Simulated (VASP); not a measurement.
# LuZr (P-6m2) in VASP: single point with PBEsol

Aim: the single point of LuZr with PBEsol.

All numbers are computed with VASP 6.6.1; they aren't measurements. Logs are shortened: lines on timing, memory, paths and dates and some standing lists are left out, and cuts for length are marked.

## 1. The cell of the first run

Symmetry: P-6m2, No. 187, hexagonal system. The conventional cell has a = 3.306 Å, b = 3.306 Å, c = 5.201 Å, α = 90.00°, β = 90.00°, γ = 120.00°. Within 4.2 Å of Lu (site symmetry -6m2) lie 6 Zr at 3.23 Å and 6 Lu at 3.31 Å. Within 4.2 Å of Zr (site symmetry -6m2) lie 6 Lu at 3.23 Å and 6 Zr at 3.31 Å.

## 2. Single point, PBEsol

The input, INCAR:

```
PREC     = Accurate       # precision mode
ENCUT    = 520            # plane-wave cutoff, eV
EDIFF    = 1E-7           # SCF threshold, eV
ISMEAR   = -1             # smearing method
SIGMA    = 0.1            # smearing width, eV
LREAL    = F              # projectors in reciprocal space
LASPH    = T              # aspherical terms in the spheres
NELM     = 100            # most SCF steps
ALGO     = Normal         # electronic algorithm
ISIF     = 2              # what is computed and relaxed
LWAVE    = F              # write WAVECAR
LCHARG   = F              # write CHGCAR
GGA      = PS             # functional
NBANDS   = 26             # bands
```

The input, KPOINTS:

```
regular mesh
0
Gamma
  16 16 9
```

The input, POSCAR:

```
LuZr
1.0
    3.3055746235      0.0000000000      0.0000000000
   -1.6527873118      2.8627115981      0.0000000000
    0.0000000000      0.0000000000      5.2014544943
Lu Zr
1 1
Direct
    0.0000000000      0.0000000000      0.0000000000
    0.3333333333      0.6666666667      0.5000000000
```

Potentials or basis: VASP PAW PBE potentials, release 64 (Lu, Zr_sv).

Run with:

```bash
$ cat potpaw_PBE.64/Lu/POTCAR potpaw_PBE.64/Zr_sv/POTCAR > POTCAR
$ mpirun -np 1 vasp_std > vasp.out
```

OUTCAR:

```text
PREC = Accurate
   ENCUT = 520
   EDIFF = 1E-7
   ISMEAR = -1
   LREAL = F
   LASPH = T
   NELM = 100
   ISIF = 2
   GGA = PS

 ion  position               nearest neighbor table
   1  0.000  0.000  0.000-   2 3.23   2 3.23   2 3.23   2 3.23   2 3.23   2 3.23
   2  0.333  0.667  0.500-   1 3.23   1 3.23   1 3.23   1 3.23   1 3.23   1 3.23

  LATTYP: Found a hexagonal cell.
 ALAT       =     3.3055746235
 C/A-ratio  =     1.5735401819

  Lattice vectors:

 A1 = (   3.3055746235,   0.0000000000,   0.0000000000)
 A2 = (  -1.6527873118,   2.8627115981,   0.0000000000)
 A3 = (   0.0000000000,   0.0000000000,   5.2014544943)

Analysis of symmetry for initial positions (statically):
=====================================================================
 Subroutine PRICEL returns:
 Original cell was already a primitive cell.

 Routine SETGRP: Setting up the symmetry group for a
 hexagonal supercell.

 Subroutine GETGRP returns: Found 12 space group operations
 (whereof 12 operations were pure point group operations)
 out of a pool of 24 trial point group operations.

The static configuration has the point symmetry D_3h.

Analysis of symmetry for dynamics (positions and initial velocities):
=====================================================================
 Subroutine PRICEL returns:
 Original cell was already a primitive cell.

 Routine SETGRP: Setting up the symmetry group for a
 hexagonal supercell.

 Subroutine GETGRP returns: Found 12 space group operations
 (whereof 12 operations were pure point group operations)
 out of a pool of 24 trial point group operations.

The dynamic configuration has the point symmetry D_3h.

 Subroutine INISYM returns: Found 12 space group operations
 (whereof 12 operations are pure point group operations),
 and found     1 'primitive' translations

----------------------------------------------------------------------------------------

                                     Primitive cell

  volume of cell :      49.2209

  direct lattice vectors                    reciprocal lattice vectors
     3.305574624  0.000000000  0.000000000     0.302519263  0.174659578  0.000000000
    -1.652787312  2.862711598  0.000000000     0.000000000  0.349319156  0.000000000
     0.000000000  0.000000000  5.201454494     0.000000000  0.000000000  0.192253917

  length of vectors
     3.305574624  3.305574624  5.201454494     0.349319156  0.349319156  0.192253917

  position of ions in fractional coordinates (direct lattice)
     0.000000000  0.000000000  0.000000000
     0.333333333  0.666666667  0.500000000

  ion indices of the primitive-cell ions
   primitive index   ion index
                 1           1
                 2           2

----------------------------------------------------------------------------------------

 KPOINTS: regular mesh

Automatic generation of k-mesh.
 Grid dimensions read from file:
 generate k-points for:   16   16    9

 Generating k-lattice:

  Cartesian coordinates                     Fractional coordinates (reciprocal lattice)
     0.018907454  0.010916224  0.000000000     0.062500000  0.000000000  0.000000000
     0.000000000  0.021832447  0.000000000     0.000000000  0.062500000  0.000000000
     0.000000000  0.000000000  0.021361546     0.000000000  0.000000000  0.111111111

  Length of vectors
     0.021832447  0.021832447  0.021361546

  Shift w.r.t. Gamma in fractional coordinates (k-lattice)
     0.000000000  0.000000000  0.000000000

 Subroutine IBZKPT returns following result:
 ===========================================

 Found    150 irreducible k-points:

 Following reciprocal coordinates:
            Coordinates               Weight
  0.000000  0.000000  0.000000      1.000000
  0.062500  0.000000  0.000000      6.000000
  0.125000  0.000000  0.000000      6.000000
  0.187500 -0.000000  0.000000      6.000000
  0.250000  0.000000  0.000000      6.000000
  0.312500  0.000000  0.000000      6.000000
[... 16 lines left out ...]
  0.187500  0.187500  0.000000      6.000000
  0.250000  0.187500  0.000000     12.000000
 [... further k-points ...]
   k-points           NKPTS =    150   k-points in BZ     NKDIM =    150   number of bands    NBANDS=     26
   number of dos      NEDOS =    301   number of ions     NIONS =      2
   total plane-waves  NPLWV =  31360
   dimension x,y,z NGX =    28 NGY =   28 NGZ =   40
   dimension x,y,z NGXF=    56 NGYF=   56 NGZF=   80
   ions per type =               1   1
   NGX,Y,Z   is equivalent  to a cutoff of  14.08, 14.08, 12.78 a.u.
   NGXF,Y,Z  is equivalent  to a cutoff of  28.16, 28.16, 25.57 a.u.
 SYSTEM =  unknown system
   PREC   = accura    normal or accurate (medium, high low for compatibility)
   ISTART =      0    job   : 0-new  1-cont  2-samecut
   ICHARG =      2    charge: 1-file 2-atom 10-const
   ISPIN  =      1    spin polarized calculation?
   LNONCOLLINEAR =      F non collinear calculations
   LSORBIT =      F    spin-orbit coupling
   LASPH  =      T    aspherical Exc in radial PAW
   ENCUT  =  520.0 eV  38.22 Ry    6.18 a.u.   6.15  6.15  9.67*2*pi/ulx,y,z
   NELM   =    100;   NELMIN=  2; NELMDL= -5     # of ELM steps
   EDIFF  = 0.1E-06   stopping-criterion for ELM
   LREAL  =      F    real-space projection
   EDIFFG = 0.1E-05   stopping-criterion for IOM
   NSW    =      0    number of steps for IOM
   IBRION =     -1    ionic relax: 0-MD 1-quasi-New 2-CG
   NFREE  =      0    steps in history (QN), initial steepest desc. (CG)
   ISIF   =      2    stress and relaxation
   ISYM   =      2    0-nonsym 1-usesym 2-fastsym
   POTIM  = 0.5000    time-step for ionic-motion
   TEBEG  =    0.0;   TEEND  =   0.0 temperature during run
   PSTRESS=    0.0 pullay stress
   NELECT =      37.0000    total number of electrons
   NUPDOWN=      -1.0000    fix difference up-down
   EMIN   =  10.00;   EMAX   =-10.00  energy-range for DOS
   EFERMI =   0.00;   METHOD = LEGACY
   ISMEAR =    -1;   SIGMA  =   0.10  broadening in eV -4-tet -1-fermi 0-gaus
   EFERMI_NEDOS =   21; number of points for ismear=-14 and -15
   IALGO  =     38    algorithm
   IMIX   =      4    mixing-type and parameters
     AMIX     =   0.40;   BMIX     =  1.00
     AMIX_MAG =   1.60;   BMIX_MAG =  1.00
  volume/ion in A,a.u.               =      24.61       166.08
  Fermi-wavevector in a.u.,A,eV,Ry     =   1.488535  2.812923 30.146911  2.215735
  Thomas-Fermi vector in A             =   2.601557
   LORBIT       =      0    0 simple, 1 ext, 2 COOP (PROOUT), +10 PAW based schemes
   GGA     = PS    functional components
   LHFCALC =     F    Hartree Fock is set to
   AEXX    =    0.0000 exact exchange contribution
   IVDW    =     0    specifies the selected vdW correction
   LEPSILON=     F    determine dielectric tensor
   LRPA    =     F    only Hartree local field effects (RPA)
 non-spin polarized calculation
  energy-cutoff  :      520.00
  volume of cell :       49.22
 maximum number of plane-waves:      1345
 NGX is ok and might be reduce to    28
   NGX = 13   NGY = 13   NGZ = 19

 number of electron      36.9999990 magnetization

 Free energy of the ion-electron system (eV)
  ---------------------------------------------------
  ext. energy  EPLUGINS =         0.00000000
  ---------------------------------------------------
  free energy    TOTEN  =       -13.97904897 eV

  energy without entropy =      -13.89100259  energy(sigma->0) =      -13.93502578

 E-fermi :   5.3841     XC(G=0): -11.2868

 val. band max:        5.3832271041   @ k =   0.3750   0.0625   0.4444
 cond. band min:       5.3878807519   @ k =   0.1250   0.1250   0.0000
 fundamental gap:      0.0046536478
 Fermi energy:         5.3841132662

 k-point     1 :       0.0000    0.0000    0.0000
  band No.  band energies     occupation
      1     -50.3332      2.00000
      2     -43.1928      2.00000
      3     -21.6551      2.00000
      4     -20.9513      2.00000
      5     -20.9513      2.00000
      6     -20.7208      2.00000
[... 18 lines left out ...]
     25       8.2968      0.00000
     26      11.2754      0.00000

 k-point     2 :       0.0625    0.0000    0.0000
  band No.  band energies     occupation
      1     -50.3318      2.00000
      2     -43.1904      2.00000
      3     -21.6450      2.00000
      4     -20.9731      2.00000
      5     -20.9577      2.00000
      6     -20.7446      2.00000
[... 18 lines left out ...]
     25       8.4029      0.00000
     26      11.3427      0.00000

 k-point     3 :       0.1250    0.0000    0.0000
  band No.  band energies     occupation
      1     -50.3278      2.00000
      2     -43.1836      2.00000
      3     -21.6154      2.00000
      4     -21.0350      2.00000
      5     -20.9759      2.00000
      6     -20.8118      2.00000
[... 18 lines left out ...]
     25       8.7168      0.00000
     26      11.4929      0.00000

 k-point     4 :       0.1875   -0.0000    0.0000
  band No.  band energies     occupation
      1     -50.3219      2.00000
      2     -43.1733      2.00000
      3     -21.5688      2.00000
      4     -21.1273      2.00000
      5     -21.0028      2.00000
      6     -20.9099      2.00000
[... 18 lines left out ...]
     25       9.2250      0.00000
     26      11.6776      0.00000

 k-point     5 :       0.2500    0.0000    0.0000
  band No.  band energies     occupation
      1     -50.3149      2.00000
      2     -43.1611      2.00000
      3     -21.5094      2.00000
      4     -21.2356      2.00000
      5     -21.0340      2.00000
      6     -21.0221      2.00000
[... 18 lines left out ...]
     25       9.9042      0.00000
     26      11.8429      0.00000

 k-point     6 :       0.3125    0.0000    0.0000
  band No.  band energies     occupation
      1     -50.3080      2.00000
      2     -43.1489      2.00000
      3     -21.4434      2.00000
      4     -21.3434      2.00000
      5     -21.1306      2.00000
      6     -21.0648      2.00000
[... 427 lines left out ...]
 k-point    21 :       0.3750    0.1250    0.0000
  band No.  band energies     occupation
      1     -50.2967      2.00000
      2     -43.1292      2.00000
      3     -21.4727      2.00000
      4     -21.3117      2.00000
      5     -21.2660      2.00000
      6     -21.1445      2.00000
[... 18 lines left out ...]
     25      11.7651      0.00000
     26      12.4118      0.00000

 k-point    22 :       0.4375    0.1250    0.0000
  band No.  band energies     occupation
      1     -50.2954      2.00000
      2     -43.1270      2.00000
      3     -21.4915      2.00000
      4     -21.2926      2.00000
      5     -21.2777      2.00000
      6     -21.1565      2.00000
[... 18 lines left out ...]
     25      11.7692      0.00000
     26      12.6764      0.00000

 k-point    23 :       0.1875    0.1875    0.0000
  band No.  band energies     occupation
      1     -50.3063      2.00000
      2     -43.1461      2.00000
      3     -21.4275      2.00000
      4     -21.3149      2.00000
      5     -21.1900      2.00000
      6     -21.0402      2.00000
[... 18 lines left out ...]
     25      11.1144      0.00000
     26      11.6264      0.00000

 k-point    24 :       0.2500    0.1875    0.0000
  band No.  band energies     occupation
      1     -50.3009      2.00000
      2     -43.1366      2.00000
      3     -21.3786      2.00000
      4     -21.3668      2.00000
      5     -21.2409      2.00000
      6     -21.0928      2.00000
[... 18 lines left out ...]
     25      11.5862      0.00000
     26      11.7968      0.00000

 [... further k-points ...]
[... 5 lines left out ...]
  --------------------------------------------------------------------------------------
  -------------------------------------------------------------------------------------
  Total        0.0444115      0.0444115      0.0615288     -0.0000000      0.0000000     -0.0000000
  in kB        1.4456290      1.4456290      2.0028098     -0.0000000      0.0000000     -0.0000000
  external PRESSURE =       1.6313559 kB  Pullay stress =       0.0000000 kB

 VOLUME and BASIS-vectors are now :
 -----------------------------------------------------------------------------
  energy-cutoff  :      520.00
  volume of cell :       49.22
      direct lattice vectors                 reciprocal lattice vectors
     3.305574624  0.000000000  0.000000000     0.302519263  0.174659578  0.000000000
    -1.652787312  2.862711598  0.000000000     0.000000000  0.349319156  0.000000000
     0.000000000  0.000000000  5.201454494     0.000000000  0.000000000  0.192253917

 POSITION                                       TOTAL-FORCE (eV/Angst)
 -----------------------------------------------------------------------------------
      0.00000      0.00000      0.00000         0.000000     -0.000000      0.000000
     -0.00000      1.90847      2.60073        -0.000000      0.000000      0.000000
 -----------------------------------------------------------------------------------
    total drift:                                0.000000     -0.000000     -0.000000

  FREE ENERGIE OF THE ION-ELECTRON SYSTEM (eV)
  ---------------------------------------------------
  free  energy   TOTEN  =       -13.9790489742 eV

  energy  without entropy=      -13.8910025858  energy(sigma->0) =      -13.93502578
```

Wall time 1.9 min (1 thread of Intel Xeon 6975P-C (Granite Rapids), shared host); peak memory 0.33 GiB.

Results:

```
Free energy : -13.9790 eV
Pressure    : 0.2 GPa
```

Caveat: the PAW data sets were made with another functional, which shifts forces and pressure a little; spin-orbit coupling is left out, which moves the levels of the heavy elements.
